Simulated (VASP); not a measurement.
# NaVS2 (R3m) in VASP: notebook

One crystal, NaVS2, is run at these levels: PBEsol+U; tasks: single point.

All numbers are computed with VASP 6.6.1; they aren't measurements. Logs are shortened: lines on timing, memory, paths and dates and some standing lists are left out, and cuts for length are marked.

### Step 1. The structure

Symmetry: R3m, No. 160, trigonal system. Conventional cell: a = 3.346 Å, b = 3.346 Å, c = 21.020 Å, α = 90.00°, β = 90.00°, γ = 120.00°. Around Na (site symmetry 3m) lie 6 S at 2.80 to 3.07 Å. V (site symmetry 3m) is surrounded by 6 S at 2.27 to 2.39 Å. S (site symmetry 3m) is surrounded by 3 V at 2.27 Å. S (site symmetry 3m) is surrounded by 3 V at 2.39 Å.

### Step 2. Single point, PBEsol+U, collinear spin, typed start

INCAR

```
  PREC = Accurate
  ENCUT = 520
  EDIFF = 1E-7
  ISMEAR = 0
  SIGMA = 0.05
  LREAL = False
  LASPH = True
  NELM = 150
  ALGO = Normal
  ISIF = 2
  LWAVE = False
  LCHARG = True
  ISPIN = 2
  MAGMOM = 0 2 0 0
  LORBIT = 11
  LMAXMIX = 4
  LDAU = True
  LDAUTYPE = 1
  LDAUL = -1 2 -1
  LDAUU = 0 4 0
  LDAUJ = 0 0.5 0
  LDAUPRINT = 1
  GGA = PS
  LELF = True
  LVHAR = True
  NBANDS = 28
```

KPOINTS

```
regular mesh
0
Gamma
  7 7 7
```

POSCAR

```
NaVS2
1.0
    1.6729999900      0.9659070000      7.0066708800
   -1.6729999900      0.9659070000      7.0066708800
    0.0000000000     -1.9318139900      7.0066708800
Na V S
1 1 2
Direct
    0.8300000000      0.8300000000      0.8300000000
    0.0000000000      0.0000000000      0.0000000000
    0.6100000000      0.6100000000      0.6100000000
    0.4000000000      0.4000000000      0.4000000000
```

Potentials or basis: VASP PAW PBE potentials, release 64 (Na_pv, V_sv, S).

Started as:

```console
$ cat potpaw_PBE.64/Na_pv/POTCAR potpaw_PBE.64/V_sv/POTCAR potpaw_PBE.64/S/POTCAR > POTCAR
$ mpirun -np 1 vasp_std > vasp.out
```

OUTCAR:

```text
PREC = Accurate
   ENCUT = 520
   EDIFF = 1E-7
   ISMEAR = 0
   LREAL = False
   LASPH = True
   NELM = 150
   ISIF = 2
   ISPIN = 2
   LORBIT = 11
   GGA = PS

 ion  position               nearest neighbor table
   1  0.830  0.830  0.830-
   2  0.000  0.000  0.000-   3 2.27   3 2.27   3 2.27   4 2.39   4 2.39   4 2.39
   3  0.610  0.610  0.610-   2 2.27   2 2.27   2 2.27
   4  0.400  0.400  0.400-   2 2.39   2 2.39   2 2.39

  LATTYP: Found a trigonal (rhomboedric) cell.
 ALAT       =     7.2681044379
 COS(alpha) =     0.8940308245

  Lattice vectors:

 A1 = (   1.6729999900,   0.9659070000,   7.0066708800)
 A2 = (  -1.6729999900,   0.9659070000,   7.0066708800)
 A3 = (   0.0000000000,  -1.9318139900,   7.0066708800)

Analysis of symmetry for initial positions (statically):
=====================================================================
 Subroutine PRICEL returns:
 Original cell was already a primitive cell.

 Routine SETGRP: Setting up the symmetry group for a
 trigonal (rhombohedral) supercell.

 Subroutine GETGRP returns: Found  6 space group operations
 (whereof  6 operations were pure point group operations)
 out of a pool of 12 trial point group operations.

The static configuration has the point symmetry C_3v.

Analysis of symmetry for dynamics (positions and initial velocities):
=====================================================================
 Subroutine PRICEL returns:
 Original cell was already a primitive cell.

 Routine SETGRP: Setting up the symmetry group for a
 trigonal (rhombohedral) supercell.

 Subroutine GETGRP returns: Found  6 space group operations
 (whereof  6 operations were pure point group operations)
 out of a pool of 12 trial point group operations.

The dynamic configuration has the point symmetry C_3v.

Analysis of structural, dynamic, and magnetic symmetry:
=====================================================================
 Subroutine PRICEL returns:
 Original cell was already a primitive cell.

 Routine SETGRP: Setting up the symmetry group for a
 trigonal (rhombohedral) supercell.

 Subroutine GETGRP returns: Found  6 space group operations
 (whereof  6 operations were pure point group operations)
 out of a pool of 12 trial point group operations.

The overall configuration has the point symmetry C_3v.

 Subroutine INISYM returns: Found  6 space group operations
 (whereof  6 operations are pure point group operations),
 and found     1 'primitive' translations

----------------------------------------------------------------------------------------

                                     Primitive cell

  volume of cell :      67.9351

  direct lattice vectors                    reciprocal lattice vectors
     1.672999990  0.965907000  7.006670880     0.298864317  0.172549394  0.047573711
    -1.672999990  0.965907000  7.006670880    -0.298864317  0.172549394  0.047573711
     0.000000000 -1.931813990  7.006670880     0.000000000 -0.345098787  0.047573711

  length of vectors
     7.268104438  7.268104438  7.268104437     0.348362500  0.348362500  0.348362500

  position of ions in fractional coordinates (direct lattice)
     0.830000000  0.830000000  0.830000000
     0.000000000  0.000000000  0.000000000
     0.610000000  0.610000000  0.610000000
     0.400000000  0.400000000  0.400000000

  ion indices of the primitive-cell ions
   primitive index   ion index
                 1           1
                 2           2
                 3           3
                 4           4

----------------------------------------------------------------------------------------

 KPOINTS: regular mesh

Automatic generation of k-mesh.
 Grid dimensions read from file:
 generate k-points for:    7    7    7

 Generating k-lattice:

  Cartesian coordinates                     Fractional coordinates (reciprocal lattice)
     0.042694902  0.024649913  0.006796244     0.142857143  0.000000000  0.000000000
    -0.042694902  0.024649913  0.006796244     0.000000000  0.142857143  0.000000000
     0.000000000 -0.049299827  0.006796244    -0.000000000 -0.000000000  0.142857143

  Length of vectors
     0.049766071  0.049766071  0.049766071

  Shift w.r.t. Gamma in fractional coordinates (k-lattice)
     0.000000000  0.000000000  0.000000000

 Subroutine IBZKPT returns following result:
 ===========================================

 Found     44 irreducible k-points:

 Following reciprocal coordinates:
            Coordinates               Weight
  0.000000  0.000000  0.000000      1.000000
  0.142857 -0.000000  0.000000      6.000000
  0.285714 -0.000000 -0.000000      6.000000
  0.428571 -0.000000 -0.000000      6.000000
  0.142857  0.142857  0.000000      6.000000
  0.285714  0.142857 -0.000000     12.000000
[... 16 lines left out ...]
  0.285714  0.285714  0.142857      6.000000
  0.428571  0.285714  0.142857     12.000000
 [... further k-points ...]
   k-points           NKPTS =     44   k-points in BZ     NKDIM =     44   number of bands    NBANDS=     28
   number of dos      NEDOS =    301   number of ions     NIONS =      4
   total plane-waves  NPLWV = 157464
   dimension x,y,z NGX =    54 NGY =   54 NGZ =   54
   dimension x,y,z NGXF=   108 NGYF=  108 NGZF=  108
   ions per type =               1   1   2
   NGX,Y,Z   is equivalent  to a cutoff of  12.35, 12.35, 12.35 a.u.
   NGXF,Y,Z  is equivalent  to a cutoff of  24.70, 24.70, 24.70 a.u.
 SYSTEM =  unknown system
   PREC   = accura    normal or accurate (medium, high low for compatibility)
   ISTART =      0    job   : 0-new  1-cont  2-samecut
   ICHARG =      2    charge: 1-file 2-atom 10-const
   ISPIN  =      2    spin polarized calculation?
   LNONCOLLINEAR =      F non collinear calculations
   LSORBIT =      F    spin-orbit coupling
   LASPH  =      T    aspherical Exc in radial PAW
   ENCUT  =  520.0 eV  38.22 Ry    6.18 a.u.  13.51 13.51 13.51*2*pi/ulx,y,z
   NELM   =    150;   NELMIN=  2; NELMDL= -5     # of ELM steps
   EDIFF  = 0.1E-06   stopping-criterion for ELM
   LREAL  =      F    real-space projection
   EDIFFG = 0.1E-05   stopping-criterion for IOM
   NSW    =      0    number of steps for IOM
   IBRION =     -1    ionic relax: 0-MD 1-quasi-New 2-CG
   NFREE  =      0    steps in history (QN), initial steepest desc. (CG)
   ISIF   =      2    stress and relaxation
   ISYM   =      2    0-nonsym 1-usesym 2-fastsym
   POTIM  = 0.5000    time-step for ionic-motion
   TEBEG  =    0.0;   TEEND  =   0.0 temperature during run
   PSTRESS=    0.0 pullay stress
   NELECT =      32.0000    total number of electrons
   NUPDOWN=      -1.0000    fix difference up-down
   EMIN   =  10.00;   EMAX   =-10.00  energy-range for DOS
   EFERMI =   0.00;   METHOD = LEGACY
   ISMEAR =     0;   SIGMA  =   0.05  broadening in eV -4-tet -1-fermi 0-gaus
   EFERMI_NEDOS =   21; number of points for ismear=-14 and -15
   IALGO  =     38    algorithm
   IMIX   =      4    mixing-type and parameters
     AMIX     =   0.40;   BMIX     =  1.00
     AMIX_MAG =   1.60;   BMIX_MAG =  1.00
  volume/ion in A,a.u.               =      16.98       114.61
  Fermi-wavevector in a.u.,A,eV,Ry     =   1.273777  2.407090 22.075561  1.622508
  Thomas-Fermi vector in A             =   2.406582
   LORBIT       =     11    0 simple, 1 ext, 2 COOP (PROOUT), +10 PAW based schemes
 LDA+U is selected, type is set to LDAUTYPE =  1
   angular momentum for each species LDAUL =    -1    2   -1
   U (eV)           for each species LDAUU =   0.0  4.0  0.0
   J (eV)           for each species LDAUJ =   0.0  0.5  0.0
   GGA     = PS    functional components
   LHFCALC =     F    Hartree Fock is set to
   AEXX    =    0.0000 exact exchange contribution
   IVDW    =     0    specifies the selected vdW correction
   LEPSILON=     F    determine dielectric tensor
   LRPA    =     F    only Hartree local field effects (RPA)
 spin polarized calculation
 Gauss-broadening in eV      SIGMA  =   0.05
  energy-cutoff  :      520.00
  volume of cell :       67.94
 maximum number of plane-waves:      1850
 NGX is ok and might be reduce to    54
   NGX = 27   NGY = 27   NGZ = 27

atom =   2  type =  2  l = 2

 onsite density matrix

spin component  1

  0.6094 -0.0000 -0.0000  0.2737 -0.0000
 -0.0000  0.5564  0.0000  0.0000  0.2737
 -0.0000  0.0000  0.1020 -0.0000  0.0000
  0.2737  0.0000 -0.0000  0.5564 -0.0000
 -0.0000  0.2737  0.0000 -0.0000  0.6094

spin component  2

  0.1124 -0.0000 -0.0000 -0.0926  0.0000
 -0.0000  0.1859 -0.0000 -0.0000 -0.0926
 -0.0000 -0.0000  0.0595 -0.0000  0.0000
 -0.0926 -0.0000 -0.0000  0.1859 -0.0000
  0.0000 -0.0926  0.0000 -0.0000  0.1124

 occupancies and eigenvectors

  o =  0.0495  v =  0.0000  0.0000  0.0000  0.0000  0.0000 -0.8273  0.0000 -0.0000 -0.5617  0.0000      0.0000  0.0000  0.0000  0.0000  0.0000  0.0000  0.0000  0.0000  0.0000  0.0000
  o =  0.0495  v =  0.0000  0.0000  0.0000  0.0000  0.0000  0.0000  0.5617 -0.0000 -0.0000  0.8273      0.0000  0.0000  0.0000  0.0000  0.0000  0.0000  0.0000  0.0000  0.0000  0.0000
  o =  0.0595  v =  0.0000  0.0000  0.0000  0.0000  0.0000  0.0000  0.0000  1.0000 -0.0000  0.0000      0.0000  0.0000  0.0000  0.0000  0.0000  0.0000  0.0000  0.0000  0.0000  0.0000
  o =  0.1020  v =  0.0000 -0.0000 -1.0000 -0.0000  0.0000  0.0000  0.0000  0.0000  0.0000  0.0000      0.0000  0.0000  0.0000  0.0000  0.0000  0.0000  0.0000  0.0000  0.0000  0.0000
  o =  0.2488  v =  0.0000  0.0000  0.0000  0.0000  0.0000  0.5617  0.0000 -0.0000 -0.8273  0.0000      0.0000  0.0000  0.0000  0.0000  0.0000  0.0000  0.0000  0.0000  0.0000  0.0000
  o =  0.2488  v =  0.0000  0.0000  0.0000  0.0000  0.0000  0.0000  0.8273 -0.0000 -0.0000 -0.5617      0.0000  0.0000  0.0000  0.0000  0.0000  0.0000  0.0000  0.0000  0.0000  0.0000
  o =  0.3080  v =  0.6721  0.0000 -0.0000 -0.7404 -0.0000  0.0000  0.0000  0.0000  0.0000  0.0000      0.0000  0.0000  0.0000  0.0000  0.0000  0.0000  0.0000  0.0000  0.0000  0.0000
  o =  0.3080  v = -0.0000  0.7404 -0.0000  0.0000 -0.6721  0.0000  0.0000  0.0000  0.0000  0.0000      0.0000  0.0000  0.0000  0.0000  0.0000  0.0000  0.0000  0.0000  0.0000  0.0000
  o =  0.8579  v = -0.7404  0.0000  0.0000 -0.6721  0.0000  0.0000  0.0000  0.0000  0.0000  0.0000      0.0000  0.0000  0.0000  0.0000  0.0000  0.0000  0.0000  0.0000  0.0000  0.0000
  o =  0.8579  v =  0.0000  0.6721  0.0000  0.0000  0.7404  0.0000  0.0000  0.0000  0.0000  0.0000      0.0000  0.0000  0.0000  0.0000  0.0000  0.0000  0.0000  0.0000  0.0000  0.0000

 number of electron      32.0000007 magnetization       1.9999969

 Free energy of the ion-electron system (eV)
  ---------------------------------------------------
  ext. energy  EPLUGINS =         0.00000000
  ---------------------------------------------------
  free energy    TOTEN  =       -20.83127229 eV

  energy without entropy =      -20.83127228  energy(sigma->0) =      -20.83127229

 E-fermi :   6.0459     XC(G=0): -10.2146

 val. band max:        5.8567427903   @ k =  -0.4286   0.4286   0.4286
 cond. band min:       6.2161640931   @ k =   0.0000   0.0000   0.0000
 fundamental gap:      0.3594213028
 Fermi energy:         6.0459498919

 spin component 1

 k-point     1 :       0.0000    0.0000    0.0000
  band No.  band energies     occupation
      1     -58.9016      1.00000
      2     -33.0741      1.00000
      3     -32.7692      1.00000
      4     -32.7692      1.00000
      5     -18.3743      1.00000
      6     -18.3743      1.00000
[... 733 lines left out ...]
     27      15.6600      0.00000
     28      16.1290      0.00000

 [... further k-points ...]

 spin component 2

 k-point     1 :       0.0000    0.0000    0.0000
  band No.  band energies     occupation
      1     -57.1542      1.00000
      2     -31.7315      1.00000
      3     -30.8420      1.00000
      4     -30.8420      1.00000
      5     -18.3718      1.00000
      6     -18.3718      1.00000
[... 733 lines left out ...]
     27      16.2293      0.00000
     28      16.4208      0.00000

 [... further k-points ...]
[... 5 lines left out ...]
  --------------------------------------------------------------------------------------
  -------------------------------------------------------------------------------------
  Total        7.9681554      7.9681554      2.6353509      0.0000000      0.0000000      0.0000000
  in kB      187.9205000    187.9205009     62.1519578      0.0000000      0.0000000      0.0000000
  external PRESSURE =     145.9976529 kB  Pullay stress =       0.0000000 kB

 VOLUME and BASIS-vectors are now :
 -----------------------------------------------------------------------------
  energy-cutoff  :      520.00
  volume of cell :       67.94
      direct lattice vectors                 reciprocal lattice vectors
     1.672999990  0.965907000  7.006670880     0.298864317  0.172549394  0.047573711
    -1.672999990  0.965907000  7.006670880    -0.298864317  0.172549394  0.047573711
     0.000000000 -1.931813990  7.006670880     0.000000000 -0.345098787  0.047573711

 POSITION                                       TOTAL-FORCE (eV/Angst)
 -----------------------------------------------------------------------------------
      0.00000      0.00000     17.44661         0.000000      0.000000      0.138366
      0.00000      0.00000      0.00000         0.000000      0.000000      1.656885
      0.00000      0.00000     12.82221         0.000000     -0.000000     -3.114014
      0.00000      0.00000      8.40801         0.000000      0.000000      1.318763
 -----------------------------------------------------------------------------------
    total drift:                                0.000000     -0.000000      0.000249

  FREE ENERGIE OF THE ION-ELECTRON SYSTEM (eV)
  ---------------------------------------------------
  free  energy   TOTEN  =       -20.8312722854 eV

  energy  without entropy=      -20.8312722846  energy(sigma->0) =      -20.83127229

 total charge

# of ion       s       p       d       tot
------------------------------------------
    1        0.057   5.985   0.000   6.043
    2        2.262   6.272   3.059  11.593
    3        1.323   2.517   0.000   3.840
    4        1.319   2.486   0.000   3.805
--------------------------------------------------
tot          4.961  17.260   3.059  25.281

 magnetization (x)

# of ion       s       p       d       tot
------------------------------------------
    1        0.002   0.001   0.000   0.003
    2        0.022   0.021   1.770   1.814
    3       -0.003  -0.015   0.000  -0.019
    4       -0.001   0.001   0.000   0.000
--------------------------------------------------
tot          0.021   0.008   1.770   1.798
```

It took 7.4 min on 1 thread of Intel Xeon 6975P-C (Granite Rapids), shared host; peak memory 0.6 GiB.

What came out:

* Free energy: -20.8313 eV
* Pressure: 14.6 GPa
* Largest force: 3.114 eV/Å
* Band gap on the k mesh: 0.36 eV, indirect (least direct gap 0.44 eV)
* Net moment: 2.00 μB per cell
* Site moments: Na +0.00; V +1.81; S -0.02, +0.00 μB
* Valence electrons inside the program's atomic spheres: Na 6.04; V 11.59; S 3.84, 3.81

Forces in eV/Å, atoms in the order of the input:
```
Na   0.000  0.000  0.138
V    0.000  0.000  1.657
S    0.000  0.000 -3.114
S    0.000  0.000  1.319
```

Eigenvalues of the final occupation matrices:
| site | spin | trace | eigenvalues |
| --- | --- | --- | --- |
| site 2 d | 1 | 2.43 | 0.10 0.31 0.31 0.86 0.86 |
| site 2 d | 2 | 0.66 | 0.05 0.05 0.06 0.25 0.25 |

Caveat: the PAW data sets were made with another functional, which shifts forces and pressure a little; an odd mesh through Γ misses points on the zone boundary, where band edges often lie.

(Part 1 of 2 ends here.)
